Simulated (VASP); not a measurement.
# ZnCdTe, self-consistent run: which settings are enough?

ZnCdTe, P1 (no. 1), 48 atoms in the cell. PBE; PAW potentials Te, Cd, Zn (PBE set). VASP 6.6.1.

Wanted: energy within 2 meV/atom; forces within 0.01 eV/Å.

What the run is for: forces in a large cell; Cell repeated: 2 × 2 × 2.

POSCAR:
```
ZnCdTe
1.0
    7.2207980938     -7.3142595116      0.0000000000
    7.2207980938      7.3142595116      0.0000000000
   -6.2294755852      0.0000000000     12.2314632408
Te Cd Zn
16 16 16
Direct
    0.4813090000      0.3532720000      0.3857480000
    0.4765090000      0.3541300000      0.8901740000
    0.4756670000      0.8574050000      0.3904530000
    0.4761590000      0.8572020000      0.8849380000
    0.9752040000      0.3615000000      0.3929000000
    0.9759900000      0.3512370000      0.8871670000
    0.9732580000      0.8521150000      0.3862770000
    0.9835670000      0.8608290000      0.8926310000
    0.3576240000      0.4813210000      0.1440290000
    0.3564050000      0.4798910000      0.6401240000
    0.3586680000      0.9741310000      0.1416780000
    0.3559700000      0.9752140000      0.6395280000
    0.8622760000      0.4838980000      0.1421260000
    0.8549460000      0.4807290000      0.6391020000
    0.8552910000      0.9733060000      0.1342610000
[... 20 lines left out ...]
    0.0217370000      0.7930640000      0.6966040000
    0.5259620000      0.2894600000      0.1944160000
    0.5222790000      0.2921900000      0.6959570000
    0.5231540000      0.7920450000      0.1992440000
    0.5243290000      0.7898170000      0.6955590000
    0.2923090000      0.0235600000      0.4459490000
    0.2887920000      0.0230670000      0.9423230000
    0.2903020000      0.5261340000      0.4477030000
    0.2922580000      0.5243080000      0.9463090000
    0.7858870000      0.0219830000      0.4466810000
    0.7895770000      0.0226420000      0.9447460000
    0.7853800000      0.5234350000      0.4423990000
    0.7933610000      0.5230640000      0.9417480000
```

The series start from Plane-wave cutoff (eV): 320; Projection operators (LREAL): False; Precision mode (PREC): Normal; Parallel layout: defaults; Program: vasp_std; Data layout and linear algebra: defaults; Electronic threshold (eV): 1e-5. Each series keeps the choices made before it, and each single choice may use up half of a tolerance.

## Plane-wave cutoff (eV)

| Plane-wave cutoff (eV) | Energy less reference (meV/atom) | Forces, largest deviation (eV/Å) | SCF iterations | Time (s) |
|---|---|---|---|---|
| 250 | 9.2 | 0.035 | 14 | 49 |
| 280 | 1.3 | 0.029 | 14 | 60 |
| 320 | -0.6 | 0.014 | 14 | 77 |
| 360 | 0.8 | 0.011 | 14 | 87 |
| 440 | 0.3 | 0.010 | 14 | 117 |
| 550 (reference) | 0.0 | 0.000 | 14 | 176 |

Chosen: 550; the next looser run is off by more than half of the tolerance, so convergence isn't shown beyond this value.

## Projection operators (LREAL)

| Projection operators (LREAL) | Energy less reference (meV/atom) | Forces, largest deviation (eV/Å) | SCF iterations | Time (s) |
|---|---|---|---|---|
| False | 0.0 | 0.000 | 14 | 176 |
| Auto, ROPT -0.0001 | -0.4 | 0.006 | 14 | 61 |
| Auto, ROPT -0.00025 | -0.4 | 0.011 | 14 | 61 |
| Auto, ROPT -0.0005 | -0.4 | 0.081 | 14 | 64 |
| Auto, ROPT -0.001 | -0.4 | 0.081 | 14 | 67 |
| Auto, ROPT -0.002 | -2.0 | 0.290 | 14 | 65 |

Chosen: False; no other choice that stays within half of the tolerance saves 30 % of the time.

## Precision mode (PREC)

| Precision mode (PREC) | Energy less reference (meV/atom) | Forces, largest deviation (eV/Å) | SCF iterations | Time (s) |
|---|---|---|---|---|
| SingleN | -4.5 | 0.061 | 14 | 179 |
| Normal | 0.0 | 0.005 | 14 | 176 |
| Accurate (reference) | 0.0 | 0.000 | 14 | 221 |

Chosen: Normal, the loosest value from which every tighter one stays within half of the tolerance.

## Parallel layout

| Parallel layout | Energy less reference (meV/atom) | Forces, largest deviation (eV/Å) | SCF iterations |
|---|---|---|---|
| defaults | 0.0 | 0.000 | 14 |
| NCORE=2 | 0.0 | 0.000 | 14 |
| NCORE=4 | 0.0 | 0.000 | 14 |
| NCORE=8 | 0.0 | 0.000 | 14 |
| NPAR=2 | 0.0 | 0.000 | 14 |

Chosen: defaults.

## Program

| Program | Energy less reference (meV/atom) | Forces, largest deviation (eV/Å) | SCF iterations |
|---|---|---|---|
| vasp_std | 0.0 | 0.000 | 14 |
| vasp_gam | 0.0 | 0.000 | 14 |

Chosen: vasp_gam; it ran faster than the first row here, though the host's load varied.

## Data layout and linear algebra

| Data layout and linear algebra | Energy less reference (meV/atom) | Forces, largest deviation (eV/Å) | SCF iterations |
|---|---|---|---|
| defaults | 0.0 | 0.000 | 14 |
| LPLANE=False | 0.0 | 0.000 | 14 |
| LSCALAPACK=False | 0.0 | 0.000 | 14 |
| LSCALU=True | 0.0 | 0.000 | 14 |

Chosen: defaults.

## Electronic threshold (eV)

| Electronic threshold (eV) | Energy less reference (meV/atom) | Forces, largest deviation (eV/Å) | SCF iterations |
|---|---|---|---|
| 0.001 | 0.0 | 0.002 | 11 |
| 0.0001 | 0.0 | 0.001 | 12 |
| 1e-5 | 0.0 | 0.000 | 14 |
| 1e-6 | 0.0 | 0.000 | 16 |
| 1e-7 (reference) | 0.0 | 0.000 | 19 |

Chosen: 0.001.

## All choices together

| Input | Energy less reference (meV/atom) | Forces, largest deviation (eV/Å) |
|---|---|---|
| the program's defaults (naive) | 1.6 | 0.035 |
| chosen settings | 0.0 | 0.005 |
| reference settings throughout | 0.0 | 0.000 |

The chosen settings stay within the tolerance of the reference run, but the reference itself isn't shown to be converged in: Plane-wave cutoff (eV).

## The input

INCAR:
```
SYSTEM = ZnCdTe
GGA = PE ; ISMEAR = 1
SIGMA = 0.1 ; LWAVE = .False.
LCHARG = .False. ; ISIF = 2
ISYM = 0 ; PREC = Normal
LASPH = .True. ; LREAL = .False.
ALGO = Normal ; EDIFF = 0.001
NELM = 120 ; GGA_COMPAT = .False.
ENCUT = 550
```

KPOINTS:
```
k-points
0
Gamma
  1 1 1
```

Commands:
```
cat potpaw_PBE.64/Te/POTCAR potpaw_PBE.64/Cd/POTCAR potpaw_PBE.64/Zn/POTCAR > POTCAR
mpirun -np 8 vasp_gam > vasp.out
```

Limits: Only the k mesh 1 × 1 × 1 was run, so its error is untested.

The chosen input took VASP 6.6.1 55 s on 8 cores (Intel Xeon 6975P-C (Granite Rapids)), a shared host.

## An input that fails: Gamma-only program on a mesh of k points

VASP's message: You are using the Gamma-point-only version with more than one k-point or some other non-Gamma k-point.

k mesh: 1 × 1 × 1 becomes 2 × 2 × 2.

Changes against the starting input:
```
- NELM = 120
+ NELM = 58
- vasp_std
+ vasp_gam
(KPOINTS)
-k-points
+Automatic mesh
-  1 1 1
+  2 2 2
+  0 0 0
```
